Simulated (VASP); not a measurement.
# Re2C (P6_3/mmc) in VASP: a series of runs, part 2 of 2

VASP 6.6.1. The steps go on from the part before.

## 4. Relaxation of cell and atoms, PBEsol, target pressure 180 GPa, at which the enthalpy is minimised

INCAR reads:

```
SYSTEM = Re2C
PREC = Accurate
ENCUT = 600
EDIFF = 1E-7
ISMEAR = 0
SIGMA = 0.1
LREAL = .False.
LASPH = .True.
NELM = 100
ALGO = Normal
ISIF = 3
LWAVE = .False.
LCHARG = .False.
GGA = PS
IBRION = 2
NSW = 100
EDIFFG = -0.002
PSTRESS = 1800.0
```

KPOINTS reads:

```
regular mesh
0
Gamma
  15 15 4
  0 0 0
```

POSCAR reads:

```
Re2C
1.0
    2.5943914199      0.0000000000      0.0000000000
   -1.2971957099      2.2468088770      0.0000000000
    0.0000000000      0.0000000000      9.1673358329
Re C
4 2
Direct
    0.3333333333      0.6666666667      0.6074844708
    0.6666666667      0.3333333333      0.1074844708
    0.6666666667      0.3333333333      0.3925155292
    0.3333333333      0.6666666667      0.8925155292
    0.3333333333      0.6666666667      0.2500000000
    0.6666666667      0.3333333333      0.7500000000
```

Potentials or basis: VASP PAW PBE potentials, release 64 (Re, C).

Run with:

```console
$ cat potpaw_PBE.64/Re/POTCAR potpaw_PBE.64/C/POTCAR > POTCAR
$ mpirun -np 1 vasp_std > vasp.out
```

OUTCAR:

```text
SYSTEM = Re2C
   PREC = Accurate
   ENCUT = 600
   EDIFF = 1E-7
   ISMEAR = 0
   LREAL = .False.
   LASPH = .True.
   NELM = 100
   ISIF = 3
   GGA = PS
   IBRION = 2
   NSW = 100
   EDIFFG = -0.002
   PSTRESS = 1800.0

 ion  position               nearest neighbor table
   1  0.333  0.667  0.607-   6 1.99   6 1.99   6 1.99   3 2.48   3 2.48   3 2.48   4 2.61
   2  0.667  0.333  0.107-   5 1.99   5 1.99   5 1.99   4 2.48   4 2.48   4 2.48   3 2.61
   3  0.667  0.333  0.393-   5 1.99   5 1.99   5 1.99   1 2.48   1 2.48   1 2.48   2 2.61
   4  0.333  0.667  0.893-   6 1.99   6 1.99   6 1.99   2 2.48   2 2.48   2 2.48   1 2.61
   5  0.333  0.667  0.250-   2 1.99   3 1.99   2 1.99   3 1.99   2 1.99   3 1.99
   6  0.667  0.333  0.750-   1 1.99   4 1.99   1 1.99   4 1.99   1 1.99   4 1.99

  LATTYP: Found a hexagonal cell.
 ALAT       =     2.5943914199
 C/A-ratio  =     3.5335207180

  Lattice vectors:

 A1 = (   2.5943914199,   0.0000000000,   0.0000000000)
 A2 = (  -1.2971957099,   2.2468088770,   0.0000000000)
 A3 = (   0.0000000000,   0.0000000000,   9.1673358329)

Analysis of symmetry for initial positions (statically):
=====================================================================
 Subroutine PRICEL returns:
 Original cell was already a primitive cell.

 Routine SETGRP: Setting up the symmetry group for a
 hexagonal supercell.

 Subroutine GETGRP returns: Found 24 space group operations
 (whereof 12 operations were pure point group operations)
 out of a pool of 24 trial point group operations.

The static configuration has the point symmetry D_3d.
 The point group associated with its full space group is D_6h.

Analysis of symmetry for dynamics (positions and initial velocities):
=====================================================================
 Subroutine PRICEL returns:
 Original cell was already a primitive cell.

 Routine SETGRP: Setting up the symmetry group for a
 hexagonal supercell.

[... 154 lines left out ...]

 number of electron      36.0000001 magnetization

 Free energy of the ion-electron system (eV)
  ---------------------------------------------------
  ext. energy  EPLUGINS =         0.00000000
  ---------------------------------------------------
  free energy    TOTEN  =       -66.09257712 eV

  energy without entropy =      -66.08786549  energy(sigma->0) =      -66.09022131

------------------------ aborting loop because EDIFF is reached ----------------------------------------

  FORCE on cell =-STRESS in cart. coord.  units (eV):
  Direction    XX          YY          ZZ          XY          YZ          ZX
  --------------------------------------------------------------------------------------
  -------------------------------------------------------------------------------------
  Total       63.5001129     63.5001129     64.0044200      0.0000000      0.0000000      0.0000000
  in kB     1903.8832268   1903.8832268   1919.0035439      0.0000000      0.0000000      0.0000000
  external PRESSURE =     108.9233325 kB  Pullay stress =    1800.0000000 kB
[... 109 lines left out ...]
  energy  without entropy=      -66.7057819562  energy(sigma->0) =      -66.70808392

  enthalpy is  TOTEN    =        -6.0765875035 eV   P V=       60.6337983885

[... ionic steps 4 to 7 ...]

--------------------------------------- Ionic step        8  -------------------------------------------

 number of electron      36.0000001 magnetization

------------------------ aborting loop because EDIFF is reached ----------------------------------------
[... 79 lines left out ...]
--------------------------------------- Ionic step       10  -------------------------------------------

 number of electron      36.0000001 magnetization

 Free energy of the ion-electron system (eV)
  ---------------------------------------------------
  ext. energy  EPLUGINS =         0.00000000
  ---------------------------------------------------
  free energy    TOTEN  =       -66.66812363 eV

  energy without entropy =      -66.66352113  energy(sigma->0) =      -66.66582238

 E-fermi :  12.3022     XC(G=0): -15.2547

 val. band max:       12.2566468427   @ k =   0.4667   0.0000   0.0000
 cond. band min:      12.3204506593   @ k =   0.2000   0.0667   0.5000
 fundamental gap:      0.0638038166
 Fermi energy:        12.3022160212

 k-point     1 :       0.0000    0.0000    0.0000
  band No.  band energies     occupation
      1      -4.3788      2.00000
      2      -3.2709      2.00000
      3       0.7310      2.00000
      4       1.8074      2.00000
      5       4.0481      2.00000
      6       5.7176      2.00000
[... 589 lines left out ...]
     21      16.2983      0.00000
     22      16.4852      0.00000

 [... further k-points ...]

------------------------ aborting loop because EDIFF is reached ----------------------------------------

  FORCE on cell =-STRESS in cart. coord.  units (eV):
  Direction    XX          YY          ZZ          XY          YZ          ZX
  --------------------------------------------------------------------------------------
  -------------------------------------------------------------------------------------
  Total       60.5873687     60.5873687     60.6031994      0.0000000      0.0000000      0.0000000
  in kB     1799.8804328   1799.8804328   1800.3507176      0.0000001      0.0000000      0.0000000
  external PRESSURE =       0.0371944 kB  Pullay stress =    1800.0000000 kB
[... 25 lines left out ...]
  energy  without entropy=      -66.6635211350  energy(sigma->0) =      -66.66582238

  enthalpy is  TOTEN    =        -6.0767300458 eV   P V=       60.5913935892

 reached required accuracy - stopping structural energy minimisation
```

Run time: 7.9 min. Hardware: 1 thread of Intel Xeon Platinum 8488C (Sapphire Rapids), shared host; peak memory 0.27 GiB.

What came out:

```
Free energy                                            : -66.6681 eV
Relaxed volume                                         : 8.99 Å³/atom
Relaxed cell                                           : a = 2.602 Å, b = 2.602 Å, c = 9.199 Å, α = 90.00°, β = 90.00°, γ = 120.00°
Space group after relaxing (to 0.05 Å)                 : P6_3/mmc (No. 194)
Energy change on relaxing (the enthalpy is what falls) : -95.9 meV/atom
Ionic steps                                            : 10
Pressure after relaxing                                : 180.0 GPa
Band gap on the k mesh                                 : none (metal or under the smearing width)
```

Step by step:
```tsv
step	energy change (eV)	largest force (eV/Å)	pressure (GPa)	volume (Å³)
1	0.0000	0.4187	190.89	53.44
2	-4.2541	1.8341	102.59	58.26
3	-0.6178	0.0487	179.22	53.97
4	-0.5870	0.0644	179.80	53.94
5	-0.5757	0.0703	180.02	53.93
6	-0.5158	0.2161	181.03	53.88
7	-0.5627	0.0059	180.24	53.92
8	-0.6415	0.0361	178.73	53.99
9	-0.5747	0.0003	180.01	53.93
10	-0.5755	0.0003	180.00	53.93
```

Final structure:
```
Re C
1.0
     2.60191    0.00000    0.00000
    -1.30096    2.25332    0.00000
     0.00000    0.00000    9.19882
Re C
4 2
Cartesian
  0.0000 1.5022 5.5848
  1.3010 0.7511 0.9854
  1.3010 0.7511 3.6140
  0.0000 1.5022 8.2134
  0.0000 1.5022 2.2997
  1.3010 0.7511 6.8991
```

Caveat: the cell is relaxed towards a set pressure, so the enthalpy falls and the energy may rise; the PAW data sets were made with another functional, which shifts forces and pressure a little. Spin-orbit coupling is left out, which matters for the levels of Re.
